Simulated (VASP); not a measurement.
# YSe (Immm) in VASP: notebook

Runs on YSe. Level: PBE. Tasks: electric field gradients.

Program: VASP 6.6.1. These are calculated values, not measurements. Logs are shortened: lines on timing, memory, paths and dates and some standing lists are left out, and cuts for length are marked.

## (1) The cell of the first run

It takes space group Immm (No. 71, orthorhombic). Conventional cell: a = 4.035 Å, b = 4.096 Å, c = 5.750 Å, α = 90.00°, β = 90.00°, γ = 90.00°. Y (site symmetry mmm) is surrounded by 6 Se at 2.88 Å. Around Se (site symmetry mmm) lie 6 Y at 2.88 Å.

## (2) Electric field gradients, PBE (xy shear strain of +1.5 %, PAW files)

The input, INCAR:

```
SYSTEM = YSe
PREC = Accurate
ENCUT = 520
EDIFF = 1E-8
ISMEAR = -1
SIGMA = 0.01
LREAL = .False.
LASPH = .True.
NELM = 80
ALGO = Fast
ISIF = 2
LWAVE = .False.
LCHARG = .False.
GGA = PE
LEFG = .True.
NBANDS = 16
```

The input, KPOINTS:

```
Automatic mesh
0
Gamma
  8 8 8
  0 0 0
```

The input, POSCAR:

```
YSe
1.0
    0.0215625000      2.8750000000      2.8750000000
    2.8750000000      0.0215625000      2.8750000000
    2.8965625000      2.8965625000      0.0000000000
Y Se
1 1
Direct
    0.0000000000      0.0000000000      0.0000000000
    0.5000000000      0.5000000000      0.5000000000
```

Potentials or basis: VASP PAW PBE potentials, release 64 (Y_sv, Se).

Launch:

```console
cat potpaw_PBE.64/Y_sv/POTCAR potpaw_PBE.64/Se/POTCAR > POTCAR
mpirun -np 1 vasp_std > vasp.out
```

OUTCAR:

```text
SYSTEM = YSe
   PREC = Accurate
   ENCUT = 520
   EDIFF = 1E-8
   ISMEAR = -1
   LREAL = .False.
   LASPH = .True.
   NELM = 80
   ISIF = 2
   GGA = PE

 ion  position               nearest neighbor table
   1  0.000  0.000  0.000-   2 2.88   2 2.88   2 2.88   2 2.88   2 2.88   2 2.88
   2  0.500  0.500  0.500-   1 2.88   1 2.88   1 2.88   1 2.88   1 2.88   1 2.88

  LATTYP: Found a body centered orthorhombic cell.
 ALAT       =     4.0353700119
 B/A-ratio  =     1.0151133501
 C/A-ratio  =     1.4249003147

  Lattice vectors:

 A1 = (   2.8750000000,   0.0215625000,  -2.8750000000)
 A2 = (  -2.8750000000,  -0.0215625000,  -2.8750000000)
 A3 = (   0.0215625000,   2.8750000000,   2.8750000000)

Analysis of symmetry for initial positions (statically):
=====================================================================
 Subroutine PRICEL returns:
 Original cell was already a primitive cell.

 Routine SETGRP: Setting up the symmetry group for a
 body centered orthorhombic supercell.

 Subroutine GETGRP returns: Found  8 space group operations
 (whereof  8 operations were pure point group operations)
 out of a pool of  8 trial point group operations.

The static configuration has the point symmetry D_2h.

Analysis of symmetry for dynamics (positions and initial velocities):
=====================================================================
 Subroutine PRICEL returns:
 Original cell was already a primitive cell.

 Routine SETGRP: Setting up the symmetry group for a
 body centered orthorhombic supercell.

 Subroutine GETGRP returns: Found  8 space group operations
 (whereof  8 operations were pure point group operations)
 out of a pool of  8 trial point group operations.

The dynamic configuration has the point symmetry D_2h.

 Subroutine INISYM returns: Found  8 space group operations
 (whereof  8 operations are pure point group operations),
 and found     1 'primitive' translations

----------------------------------------------------------------------------------------

                                     Primitive cell

  volume of cell :      47.5247

  direct lattice vectors                    reciprocal lattice vectors
     0.021562500  2.875000000  2.875000000    -0.175227248  0.175227248  0.173913043
     2.875000000  0.021562500  2.875000000     0.175227248 -0.175227248  0.173913043
     2.896562500  2.896562500  0.000000000     0.172618405  0.172618405 -0.173913043

  length of vectors
     4.065921168  4.065921168  4.096357972     0.302745642  0.302745642  0.299733172

  position of ions in fractional coordinates (direct lattice)
     0.000000000  0.000000000  0.000000000
     0.500000000  0.500000000  0.500000000

  ion indices of the primitive-cell ions
   primitive index   ion index
                 1           1
                 2           2

----------------------------------------------------------------------------------------

 KPOINTS: Automatic mesh

Automatic generation of k-mesh.
 Grid dimensions read from file:
 generate k-points for:    8    8    8

 Generating k-lattice:

  Cartesian coordinates                     Fractional coordinates (reciprocal lattice)
    -0.021903406  0.021903406  0.021739130     0.125000000  0.000000000  0.000000000
     0.021903406 -0.021903406  0.021739130     0.000000000  0.125000000  0.000000000
     0.021577301  0.021577301 -0.021739130     0.000000000  0.000000000  0.125000000

  Length of vectors
     0.037843205  0.037843205  0.037466647

  Shift w.r.t. Gamma in fractional coordinates (k-lattice)
     0.000000000  0.000000000  0.000000000

 Subroutine IBZKPT returns following result:
 ===========================================

 Found     95 irreducible k-points:

 Following reciprocal coordinates:
            Coordinates               Weight
  0.000000  0.000000  0.000000      1.000000
  0.125000 -0.000000  0.000000      4.000000
  0.250000 -0.000000  0.000000      4.000000
  0.375000 -0.000000  0.000000      4.000000
  0.500000 -0.000000  0.000000      2.000000
  0.125000  0.125000  0.000000      2.000000
[... 16 lines left out ...]
  0.125000 -0.000000  0.125000      4.000000
  0.250000  0.000000  0.125000      8.000000
 [... further k-points ...]
   k-points           NKPTS =     95   k-points in BZ     NKDIM =     95   number of bands    NBANDS=     16
   number of dos      NEDOS =    301   number of ions     NIONS =      2
   total plane-waves  NPLWV =  27000
   dimension x,y,z NGX =    30 NGY =   30 NGZ =   30
   dimension x,y,z NGXF=    60 NGYF=   60 NGZF=   60
   ions per type =               1   1
   NGX,Y,Z   is equivalent  to a cutoff of  12.27, 12.27, 12.18 a.u.
   NGXF,Y,Z  is equivalent  to a cutoff of  24.53, 24.53, 24.35 a.u.
 SYSTEM =  YSe
   PREC   = accura    normal or accurate (medium, high low for compatibility)
   ISTART =      0    job   : 0-new  1-cont  2-samecut
   ICHARG =      2    charge: 1-file 2-atom 10-const
   ISPIN  =      1    spin polarized calculation?
   LNONCOLLINEAR =      F non collinear calculations
   LSORBIT =      F    spin-orbit coupling
   LASPH  =      T    aspherical Exc in radial PAW
   ENCUT  =  520.0 eV  38.22 Ry    6.18 a.u.   7.56  7.56  7.62*2*pi/ulx,y,z
   NELM   =     80;   NELMIN=  2; NELMDL= -5     # of ELM steps
   EDIFF  = 0.1E-07   stopping-criterion for ELM
   LREAL  =      F    real-space projection
   EDIFFG = 0.1E-06   stopping-criterion for IOM
   NSW    =      0    number of steps for IOM
   IBRION =     -1    ionic relax: 0-MD 1-quasi-New 2-CG
   NFREE  =      0    steps in history (QN), initial steepest desc. (CG)
   ISIF   =      2    stress and relaxation
   ISYM   =      2    0-nonsym 1-usesym 2-fastsym
   POTIM  = 0.5000    time-step for ionic-motion
   TEBEG  =    0.0;   TEEND  =   0.0 temperature during run
   PSTRESS=    0.0 pullay stress
   NELECT =      17.0000    total number of electrons
   NUPDOWN=      -1.0000    fix difference up-down
   EMIN   =  10.00;   EMAX   =-10.00  energy-range for DOS
   EFERMI =   0.00;   METHOD = LEGACY
   ISMEAR =    -1;   SIGMA  =   0.01  broadening in eV -4-tet -1-fermi 0-gaus
   EFERMI_NEDOS =   21; number of points for ismear=-14 and -15
   IALGO  =     68    algorithm
   IMIX   =      4    mixing-type and parameters
     AMIX     =   0.40;   BMIX     =  1.00
     AMIX_MAG =   1.60;   BMIX_MAG =  1.00
  volume/ion in A,a.u.               =      23.76       160.36
  Fermi-wavevector in a.u.,A,eV,Ry     =   1.162121  2.196091 18.375018  1.350526
  Thomas-Fermi vector in A             =   2.298686
   LORBIT       =      0    0 simple, 1 ext, 2 COOP (PROOUT), +10 PAW based schemes
   GGA     = PE    functional components
   LHFCALC =     F    Hartree Fock is set to
   AEXX    =    0.0000 exact exchange contribution
   IVDW    =     0    specifies the selected vdW correction
   LEPSILON=     F    determine dielectric tensor
   LRPA    =     F    only Hartree local field effects (RPA)
 non-spin polarized calculation
 RMM-DIIS sequential band-by-band and
  energy-cutoff  :      520.00
  volume of cell :       47.52
 maximum number of plane-waves:      1300
   NGX = 15   NGY = 15   NGZ = 15

 number of electron      17.0000001 magnetization

 Free energy of the ion-electron system (eV)
  ---------------------------------------------------
  ext. energy  EPLUGINS =         0.00000000
  ---------------------------------------------------
  free energy    TOTEN  =       -13.47769293 eV

  energy without entropy =      -13.47701574  energy(sigma->0) =      -13.47735434

 E-fermi :   5.9503     XC(G=0): -10.1781

 val. band max:        5.9485898657   @ k =   0.3750   0.3750   0.2500
 cond. band min:       5.9654543420   @ k =   0.3750   0.1250   0.0000
 fundamental gap:      0.0168644763
 Fermi energy:         5.9503432181

 k-point     1 :       0.0000    0.0000    0.0000
  band No.  band energies     occupation
      1     -37.7307      2.00000
      2     -17.6969      2.00000
      3     -17.6911      2.00000
      4     -17.6872      2.00000
      5      -9.1627      2.00000
      6       2.9141      2.00000
[... 8 lines left out ...]
     15      12.1492      0.00000
     16      17.8573      0.00000

 k-point     2 :       0.1250   -0.0000    0.0000
  band No.  band energies     occupation
      1     -37.7284      2.00000
      2     -17.7308      2.00000
      3     -17.6993      2.00000
      4     -17.6927      2.00000
      5      -9.0235      2.00000
      6       2.0696      2.00000
[... 8 lines left out ...]
     15      12.7590      0.00000
     16      16.2937      0.00000

 k-point     3 :       0.2500   -0.0000    0.0000
  band No.  band energies     occupation
      1     -37.7228      2.00000
      2     -17.8297      2.00000
      3     -17.7052      2.00000
      4     -17.6997      2.00000
      5      -8.6715      2.00000
      6       0.6431      2.00000
[... 8 lines left out ...]
     15      13.2571      0.00000
     16      14.8170      0.00000

 k-point     4 :       0.3750   -0.0000    0.0000
  band No.  band energies     occupation
      1     -37.7172      2.00000
      2     -17.9248      2.00000
      3     -17.7111      2.00000
      4     -17.7066      2.00000
      5      -8.2883      2.00000
      6      -0.4357      2.00000
[... 8 lines left out ...]
     15      12.8549      0.00000
     16      12.9473      0.00000
[... 324 lines left out ...]
 k-point    22 :      -0.0000   -0.0000    0.1250
  band No.  band energies     occupation
      1     -37.7285      2.00000
      2     -17.7364      2.00000
      3     -17.6951      2.00000
      4     -17.6898      2.00000
      5      -9.0257      2.00000
      6       2.0208      2.00000
[... 8 lines left out ...]
     15      12.7205      0.00000
     16      16.1945      0.00000

 k-point    23 :       0.1250   -0.0000    0.1250
  band No.  band energies     occupation
      1     -37.7277      2.00000
      2     -17.7311      2.00000
      3     -17.7028      2.00000
      4     -17.7024      2.00000
      5      -8.9912      2.00000
      6       1.6332      2.00000
[... 8 lines left out ...]
     15      12.9450      0.00000
     16      16.1771      0.00000

 k-point    24 :       0.2500    0.0000    0.1250
  band No.  band energies     occupation
      1     -37.7232      2.00000
      2     -17.7998      2.00000
      3     -17.7146      2.00000
      4     -17.7091      2.00000
      5      -8.7434      2.00000
      6       0.7350      2.00000
[... 8 lines left out ...]
     15      13.5976      0.00000
     16      14.4898      0.00000

 [... further k-points ...]

------------------------ aborting loop because EDIFF is reached ----------------------------------------

  FORCE on cell =-STRESS in cart. coord.  units (eV):
  Direction    XX          YY          ZZ          XY          YZ          ZX
  --------------------------------------------------------------------------------------
  -------------------------------------------------------------------------------------
  Total        0.2782578      0.2782578      0.2836787     -0.0453521      0.0000000      0.0000000
  in kB        9.3807765      9.3807765      9.5635294     -1.5289343      0.0000000      0.0000000
  external PRESSURE =       9.4416941 kB  Pullay stress =       0.0000000 kB

 VOLUME and BASIS-vectors are now :
 -----------------------------------------------------------------------------
  energy-cutoff  :      520.00
  volume of cell :       47.52
      direct lattice vectors                 reciprocal lattice vectors
     0.021562500  2.875000000  2.875000000    -0.175227248  0.175227248  0.173913043
     2.875000000  0.021562500  2.875000000     0.175227248 -0.175227248  0.173913043
     2.896562500  2.896562500  0.000000000     0.172618405  0.172618405 -0.173913043

 POSITION                                       TOTAL-FORCE (eV/Angst)
 -----------------------------------------------------------------------------------
      0.00000      0.00000      0.00000         0.000000     -0.000000      0.000000
      2.89656      2.89656      2.87500        -0.000000      0.000000      0.000000
 -----------------------------------------------------------------------------------
    total drift:                               -0.000000      0.000000      0.000000

  FREE ENERGIE OF THE ION-ELECTRON SYSTEM (eV)
  ---------------------------------------------------
  free  energy   TOTEN  =       -13.4776929333 eV

  energy  without entropy=      -13.4770157376  energy(sigma->0) =      -13.47735434

 Electric field gradients (V/A^2)
---------------------------------------------------------------------
 ion       V_xx      V_yy      V_zz      V_xy      V_xz      V_yz
---------------------------------------------------------------------
   1       0.090     0.090    -0.180    -0.789     0.000     0.000
   2       0.074     0.074    -0.149     3.219     0.000     0.000
---------------------------------------------------------------------

 Electric field gradients after diagonalization (V/A^2)
 (convention: |V_zz| > |V_xx| > |V_yy|)
----------------------------------------------------------------------
 ion       V_xx      V_yy      V_zz     asymmetry (V_yy - V_xx)/ V_zz
----------------------------------------------------------------------
   1      -0.699    -0.180     0.880       0.590
   2      -3.145    -0.149     3.293       0.910
----------------------------------------------------------------------

           NMR quadrupolar parameters

 Cq : quadrupolar parameter    Cq=e*Q*V_zz/h
 eta: asymmetry parameters     (V_yy - V_xx)/ V_zz
 Q  : nuclear electric quadrupole moment in mb (millibarn)
----------------------------------------------------------------------
 ion       Cq(MHz)       eta       Q (mb)
----------------------------------------------------------------------
   1       0.002       0.590       1.000
   2       0.008       0.910       1.000
----------------------------------------------------------------------
```

Run time: 3 min. Hardware: 1 thread of Intel Xeon Platinum 8259CL at 2.50GHz (Skylake/Cascade Lake), shared host; peak memory 0.24 GiB.

Results:

- Free energy: -13.4777 eV
- Pressure: 0.9 GPa
- Band gap on the k mesh: none (metal or under the smearing width)

Levels at points of the mesh, in eV from the Fermi level:
| k point | band 7 | band 8 | band 9 | band 10 | band 11 | band 12 |
| --- | --- | --- | --- | --- | --- | --- |
| (0.00, 0.00, 0.00) | -3.00 | -2.96 | -0.24 | -0.18 | -0.10 | 0.59 |
| (0.50, 0.00, 0.00) | -4.88 | -4.82 | 1.71 | 2.26 | 2.29 | 2.44 |
| (0.50, 0.50, 0.00) | -3.91 | -3.80 | -2.08 | 1.67 | 2.47 | 3.15 |
| (0.00, 0.00, 0.50) | -4.82 | -4.76 | 1.76 | 2.18 | 2.31 | 2.37 |
| (0.50, 0.00, 0.50) | -3.86 | -3.86 | -2.08 | 1.67 | 2.45 | 3.15 |

Electric field gradients, principal values (V/Å²):
| atom | Vxx | Vyy | Vzz |
| --- | --- | --- | --- |
| 1 Y | -0.180 | -0.699 | 0.880 |
| 2 Se | -0.149 | -3.145 | 3.293 |

[end of part 1 of 2]
